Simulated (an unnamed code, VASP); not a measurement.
## InP: VASP beside the unnamed code

Wanted: the spread between two codes on one cell, functional and k mesh. The cell is taken from a series of runs on this material, whose earlier steps may have relaxed, scaled, displaced or heated it; both programs get it as it stands.

Method: plane waves, with VASP 6.6.1 beside it; PBE, in the unnamed code.

### 1. The starting structure

Symmetry: Imm2, No. 44, orthorhombic system. The conventional cell has a = 4.130 Å, b = 4.216 Å, c = 6.021 Å, α = 90.00°, β = 90.00°, γ = 90.00°. Nearest to P lie 4 In at 2.57 to 2.58 Å. Nearest to In lie 4 P at 2.57 to 2.58 Å. Farther neighbours are not listed.

### 2. VASP: zone-centre phonons, PBE

Second derivatives magnify differences that forces hide, and they need a tight electronic threshold.

Lines of VASP's logs that name or quote its potential files are left out.

INCAR reads:

```
SYSTEM = InP
PREC = Accurate
ENCUT = 500
EDIFF = 1E-08
NELM = 120
ISMEAR = 0
SIGMA = 0.01
LREAL = .FALSE.
ALGO = Normal
GGA = PE
NBANDS = 15
LORBIT = 11
LWAVE = .FALSE.
LCHARG = .FALSE.
ISIF = 2
IBRION = 8
LASPH = .TRUE.
GGA_COMPAT = .FALSE.
EFERMI = MIDGAP
KPAR = 2
```

POSCAR reads:

```
InP
1.0
   -0.0304180877      2.9506807336      3.0104202215
    2.9506807336     -0.0304180877      3.0104202215
    2.9202626459      2.9202626459      0.0000000000
P In
1 1
Direct
    0.7483477999      0.7483477999      0.7516522001
    0.0016522001      0.0016522001      0.9983477999
```

KPOINTS reads:

```
Automatic mesh
0
Gamma
20 20 20
0 0 0
```

PAW data sets: P and In_d (PBE family, release 64).

Started as:

```sh
$ mpirun -np 2 vasp_std
```

Numbers of over 12 decimals in the logs are rounded to 6 here.

Output:

```text
[banner, memory and clock lines left out]
running    2 mpi-ranks, on    1 nodes
 distrk:  each k-point on    1 cores,    2 groups
 distr:  one band on    1 cores,    1 groups

 POSCAR found type information on POSCAR P In
 POSCAR found :  2 types and       2 ions
 LDA part: xc-table for (Slater+PW92), standard interpolation
 POSCAR, INCAR and KPOINTS ok, starting setup
 FFT: planning ... GRIDC
 FFT: planning ... GRID_SOFT
 FFT: planning ... GRID
 WAVECAR not read
 entering main loop
       N       E                     dE             d eps       ncg     rms          rms(c)
DAV:   1     0.110980017971E+03    0.11098E+03   -0.82635E+03 35159   0.128E+03
DAV:   2    -0.112711698474E+01   -0.11211E+03   -0.10773E+03 37969   0.303E+02
DAV:   3    -0.859770992652E+01   -0.74706E+01   -0.74202E+01 45452   0.788E+01
DAV:   4    -0.879818547089E+01   -0.20048E+00   -0.20040E+00 44142   0.142E+01
DAV:   5    -0.880771143991E+01   -0.95260E-02   -0.95257E-02 53782   0.262E+00    0.533E+00
DAV:   6    -0.842610426095E+01    0.38161E+00   -0.64879E-01 55519   0.132E+01    0.324E+00
DAV:   7    -0.840155987783E+01    0.24544E-01   -0.16022E-01 49189   0.316E+00    0.122E+00
DAV:   8    -0.840205722256E+01   -0.49734E-03   -0.14334E-02 45111   0.150E+00    0.304E-01
DAV:   9    -0.840274801121E+01   -0.69079E-03   -0.15700E-03 45338   0.478E-01    0.164E-01
DAV:  10    -0.840285926624E+01   -0.11126E-03   -0.20871E-04 55506   0.146E-01    0.113E-01
DAV:  11    -0.840292830584E+01   -0.69040E-04   -0.70419E-05 41742   0.661E-02    0.179E-02
DAV:  12    -0.840293234712E+01   -0.40413E-05   -0.14401E-05 47853   0.572E-02    0.149E-02
DAV:  13    -0.840293269229E+01   -0.34517E-06   -0.10464E-06 41063   0.711E-03    0.126E-02
DAV:  14    -0.840293299754E+01   -0.30525E-06   -0.39470E-07 41952   0.539E-03    0.304E-03
DAV:  15    -0.840293299882E+01   -0.12787E-08   -0.23267E-08 46054   0.144E-03
   1 F= -.84029330E+01 E0= -.84029330E+01  d E =-.253751-166
 Linear response reoptimize wavefunctions to high precision
DAV:   1    -0.840293300491E+01   -0.60904E-08   -0.20496E-09 37498   0.347E-04
DAV:   2    -0.840293300495E+01   -0.35016E-10   -0.32661E-10 27682   0.150E-04
 Linear response DOF=           4
 Linear response progress:
  Degree of freedom:   1/  4
       N       E                     dE             d eps       ncg     rms          rms(c)
RMM:   1    -0.502610887110E-01   -0.50261E-01    0.36746E-02251170   0.172E+00
RMM:   2    -0.482490051835E-01    0.20121E-02   -0.56299E-04194086   0.609E-01    0.141E-01
RMM:   3    -0.488309588092E-01   -0.58195E-03   -0.13423E-03224542   0.256E-01    0.567E-02
RMM:   4    -0.491496502785E-01   -0.31869E-03   -0.17564E-04226066   0.983E-02    0.181E-02
RMM:   5    -0.491975120451E-01   -0.47862E-04   -0.14567E-05234018   0.305E-02    0.111E-02
RMM:   6    -0.491949174202E-01    0.25946E-05   -0.36758E-06222973   0.120E-02    0.378E-03
RMM:   7    -0.491959538876E-01   -0.10365E-05   -0.36661E-07225446   0.458E-03    0.163E-03
RMM:   8    -0.491989580274E-01   -0.30041E-05   -0.11953E-07221988   0.171E-03    0.346E-04
RMM:   9    -0.491987152084E-01    0.24282E-06    0.14651E-07251991   0.602E-04    0.267E-04
RMM:  10    -0.491987360946E-01   -0.20886E-07   -0.39622E-08220869   0.245E-04    0.971E-05
RMM:  11    -0.491989104220E-01   -0.17433E-06    0.43974E-08245885   0.117E-04    0.520E-05
RMM:  12    -0.491989170995E-01   -0.66775E-08    0.27746E-08259255   0.476E-05    0.473E-05
 first order change of Fermi-energy   0.10762E-03
 force on displaced ion       1 direction 1 :  -7.313  -0.097  -0.000
 Linear response progress:
  Degree of freedom:   2/  4
       N       E                     dE             d eps       ncg     rms          rms(c)
RMM:   1    -0.503698645488E-01   -0.50370E-01    0.37904E-02 72613   0.175E+00
RMM:   2    -0.483522374190E-01    0.20176E-02   -0.56682E-04 56996   0.609E-01    0.144E-01
RMM:   3    -0.489524547668E-01   -0.60022E-03   -0.13632E-03 64964   0.256E-01    0.583E-02
RMM:   4    -0.492829169691E-01   -0.33046E-03   -0.18257E-04 65705   0.101E-01    0.183E-02
RMM:   5    -0.493250982120E-01   -0.42181E-04   -0.13645E-05 67865   0.300E-02    0.115E-02
RMM:   6    -0.493219262528E-01    0.31720E-05   -0.40431E-06 64753   0.123E-02    0.378E-03
RMM:   7    -0.493237516881E-01   -0.18254E-05   -0.39090E-07 65450   0.472E-03    0.181E-03
RMM:   8    -0.493269129410E-01   -0.31613E-05   -0.11430E-07 63166   0.174E-03    0.389E-04
RMM:   9    -0.493266125250E-01    0.30042E-06    0.48193E-08 72662   0.636E-04    0.311E-04
RMM:  10    -0.493266677047E-01   -0.55180E-07   -0.30350E-08 64049   0.258E-04    0.882E-05
RMM:  11    -0.493268298086E-01   -0.16210E-06    0.20210E-08 72418   0.118E-04    0.615E-05
RMM:  12    -0.493268295040E-01    0.30466E-09    0.26636E-08 73659   0.475E-05    0.524E-05
 first order change of Fermi-energy  -0.81908E+00
 force on displaced ion       1 direction 3 :  -0.000  -0.000  -7.434
 Linear response progress:
  Degree of freedom:   3/  4
       N       E                     dE             d eps       ncg     rms          rms(c)
RMM:   1    -0.232495038173E+00   -0.23250E+00   -0.87581E-02161447   0.498E+00
RMM:   2    -0.235085301880E+00   -0.25903E-02   -0.13590E-02204701   0.105E+00    0.905E-02
RMM:   3    -0.234963670368E+00    0.12163E-03   -0.16168E-03226657   0.326E-01    0.456E-02
RMM:   4    -0.234687531491E+00    0.27614E-03   -0.15943E-04230977   0.113E-01    0.267E-02
RMM:   5    -0.234581648797E+00    0.10588E-03   -0.23677E-05232119   0.421E-02    0.860E-03
RMM:   6    -0.234560008196E+00    0.21641E-04   -0.15833E-06235085   0.150E-02    0.227E-03
RMM:   7    -0.234571054117E+00   -0.11046E-04    0.11825E-06244887   0.437E-03    0.112E-03
RMM:   8    -0.234572729126E+00   -0.16750E-05    0.10560E-06234748   0.179E-03    0.336E-04
RMM:   9    -0.234572739923E+00   -0.10797E-07    0.23908E-07250044   0.780E-04    0.104E-04
RMM:  10    -0.234572442417E+00    0.29751E-06    0.28769E-07249511   0.352E-04    0.528E-05
RMM:  11    -0.234572611486E+00   -0.16907E-06    0.20560E-07249025   0.182E-04    0.234E-05
RMM:  12    -0.234572617074E+00   -0.55882E-08    0.12110E-07267342   0.102E-04    0.199E-05
RMM:  13    -0.234572616472E+00    0.60241E-09    0.80707E-08241812   0.630E-05    0.174E-05
 first order change of Fermi-energy  -0.17423E-04
 force on displaced ion       2 direction 1 :  -7.291  -0.090   0.001
 Linear response progress:
  Degree of freedom:   4/  4
       N       E                     dE             d eps       ncg     rms          rms(c)
RMM:   1    -0.232703827511E+00   -0.23270E+00   -0.91232E-02 47009   0.494E+00
RMM:   2    -0.235228607980E+00   -0.25248E-02   -0.13536E-02 59540   0.105E+00    0.917E-02
RMM:   3    -0.235104616837E+00    0.12399E-03   -0.15857E-03 65751   0.324E-01    0.472E-02
RMM:   4    -0.234833075795E+00    0.27154E-03   -0.15766E-04 67043   0.113E-01    0.270E-02
RMM:   5    -0.234732543059E+00    0.10053E-03   -0.27742E-05 67258   0.421E-02    0.851E-03
RMM:   6    -0.234715457762E+00    0.17085E-04   -0.45633E-06 68448   0.147E-02    0.239E-03
RMM:   7    -0.234726426889E+00   -0.10969E-04   -0.10327E-06 69868   0.435E-03    0.118E-03
RMM:   8    -0.234728066276E+00   -0.16394E-05   -0.42114E-07 68103   0.182E-03    0.309E-04
RMM:   9    -0.234727917046E+00    0.14923E-06   -0.81378E-09 72741   0.789E-04    0.969E-05
RMM:  10    -0.234727740935E+00    0.17611E-06    0.31779E-07 72226   0.353E-04    0.520E-05
RMM:  11    -0.234727893247E+00   -0.15231E-06    0.17238E-07 72174   0.180E-04    0.223E-05
RMM:  12    -0.234727907560E+00   -0.14313E-07    0.11943E-07 73853   0.100E-04    0.132E-05
RMM:  13    -0.234727958497E+00   -0.50937E-07    0.68757E-08 66046   0.638E-05    0.144E-05
RMM:  14    -0.234727952383E+00    0.61135E-08    0.42373E-08 76742   0.394E-05    0.104E-06
 first order change of Fermi-energy   0.81999E+00
 force on displaced ion       2 direction 3 :  -0.000  -0.000  -7.417
 Linear response finished
```

Hardware: 2 MPI ranks of Intel Xeon 6975P-C (Granite Rapids), shared host.

Parts of OUTCAR (step 2):

```text
ion  position               nearest neighbor table
   1  0.748  0.748  0.752-   2 2.57   2 2.57   2 2.58   2 2.58
   2  0.002  0.002  0.998-   1 2.57   1 2.57   1 2.58   1 2.58

  LATTYP: Found a body centered orthorhombic cell.
 ALAT       =     4.1298750395
 B/A-ratio  =     1.0208324328
 C/A-ratio  =     1.4578747263

 Subroutine GETGRP returns: Found  4 space group operations
 (whereof  4 operations were pure point group operations)

The static configuration has the point symmetry C_2v.

 Found   1166 irreducible k-points:

   k-points           NKPTS =   1166   k-points in BZ     NKDIM =   1166   number of bands    NBANDS=     15

   dimension x,y,z NGX =    32 NGY =   32 NGZ =   30
   dimension x,y,z NGXF=    64 NGYF=   64 NGZF=   60

   ENCUT  =  500.0 eV  36.75 Ry    6.06 a.u.   7.69  7.69  7.53*2*pi/ulx,y,z

   NELECT =      18.0000    total number of electrons

 k-points in reciprocal lattice and weights: Automatic mesh
   0.00000000  0.00000000  0.00000000       0.000
   0.05000000  0.00000000  0.00000000       0.001
   0.10000000  0.00000000  0.00000000       0.001
   0.15000000 -0.00000000  0.00000000       0.001
   0.20000000  0.00000000  0.00000000       0.001
   0.25000000 -0.00000000  0.00000000       0.001
   0.30000000 -0.00000000  0.00000000       0.001
   0.35000000 -0.00000000  0.00000000       0.001
   0.40000000  0.00000000  0.00000000       0.001
[...]
0.25000000  0.25000000  0.50000000       0.000
  -0.25000000  0.25000000  0.50000000       0.000

 average (electrostatic) potential at core
       1 -83.1375       2 -96.0355

  Total        0.2675029      0.2675029     -0.0151542      0.2858608      0.0000000      0.0000000
  in kB        8.1768071      8.1768071     -0.4632212      8.7379544      0.0000000      0.0000000
  external PRESSURE =       5.2967977 kB  Pullay stress =       0.0000000 kB

  energy-cutoff  :      500.00
  volume of cell :       52.41
      direct lattice vectors                 reciprocal lattice vectors
    -0.030418088  2.950680734  3.010420221    -0.167723390  0.167723390  0.166089769
     2.950680734 -0.030418088  3.010420221     0.167723390 -0.167723390  0.166089769
     2.920262646  2.920262646  0.000000000     0.171217476  0.171217476 -0.166089769

 POSITION                                       TOTAL-FORCE (eV/Angst)
 -----------------------------------------------------------------------------------
      4.38039      4.38039      4.50568         0.000000      0.000000      0.000603
      2.92026      2.92026      0.00995        -0.000000     -0.000000     -0.000603
 -----------------------------------------------------------------------------------
    total drift:                               -0.000015     -0.000015      0.000400

 Eigenvectors and eigenvalues of the dynamical matrix
 ----------------------------------------------------

   1 f  =    8.628185 THz    54.212487 2PiTHz  287.805280 cm-1    35.683291 meV
             X         Y         Z           dx          dy          dz
      4.380394  4.380394  4.505683     0.000000    0.000000    0.887649
      2.920263  2.920263  0.009948    -0.000000    0.000000   -0.460521

   2 f  =    8.612810 THz    54.115880 2PiTHz  287.292413 cm-1    35.619703 meV
             X         Y         Z           dx          dy          dz
      4.380394  4.380394  4.505683    -0.627782   -0.627782    0.000000
      2.920263  2.920263  0.009948     0.325408    0.325408   -0.000000

   3 f  =    8.500843 THz    53.412375 2PiTHz  283.557617 cm-1    35.156648 meV
             X         Y         Z           dx          dy          dz
      4.380394  4.380394  4.505683     0.627655   -0.627655    0.000000
      2.920263  2.920263  0.009948    -0.325652    0.325652    0.000000

   4 f/i=    0.003658 THz     0.022985 2PiTHz    0.122023 cm-1     0.015129 meV
             X         Y         Z           dx          dy          dz
      4.380394  4.380394  4.505683    -0.325652    0.325652    0.000000
      2.920263  2.920263  0.009948    -0.627655    0.627655    0.000000

   5 f/i=    0.003910 THz     0.024566 2PiTHz    0.130419 cm-1     0.016170 meV
             X         Y         Z           dx          dy          dz
      4.380394  4.380394  4.505683    -0.000000    0.000000   -0.460521
      2.920263  2.920263  0.009948    -0.000000    0.000000   -0.887649

   6 f/i=    0.007060 THz     0.044361 2PiTHz    0.235507 cm-1     0.029199 meV
             X         Y         Z           dx          dy          dz
      4.380394  4.380394  4.505683     0.325408    0.325408   -0.000000
      2.920263  2.920263  0.009948     0.627782    0.627782   -0.000000

 ELASTIC MODULI CONTR FROM IONIC RELAXATION (kBar)
 Direction    XX          YY          ZZ          XY          YZ          ZX
 --------------------------------------------------------------------------------
 XX          -0.5007     -0.5007     -0.7884     -9.9305     -0.0000     -0.0000
 YY          -0.5007     -0.5007     -0.7884     -9.9305     -0.0000     -0.0000
 ZZ          -0.7884     -0.7884     -1.2413    -15.6351     -0.0000     -0.0000
 XY          -9.9305     -9.9305    -15.6351   -196.9384     -0.0000     -0.0000
 YZ          -0.0000     -0.0000     -0.0000     -0.0000   -199.1993    -16.4902
 ZX          -0.0000     -0.0000     -0.0000     -0.0000    -16.4902   -188.8710
 --------------------------------------------------------------------------------
```

[end of part 1 of 2]

[Lines on the potential files, build, host, timing and source positions are cut from VASP's logs without a mark.]

[Logs are printed without paths, hosts, clocks, repeated set-up lines and the standing remarks that a program may print on its own settings, such as how far it seeks lower states.]

[Hosts, paths, dates, database ids (printed as entryN), source tags and the programs' standing remarks are cut or masked in the printed files.]

[VASP runs that did not converge can be left out without a line of their own.]
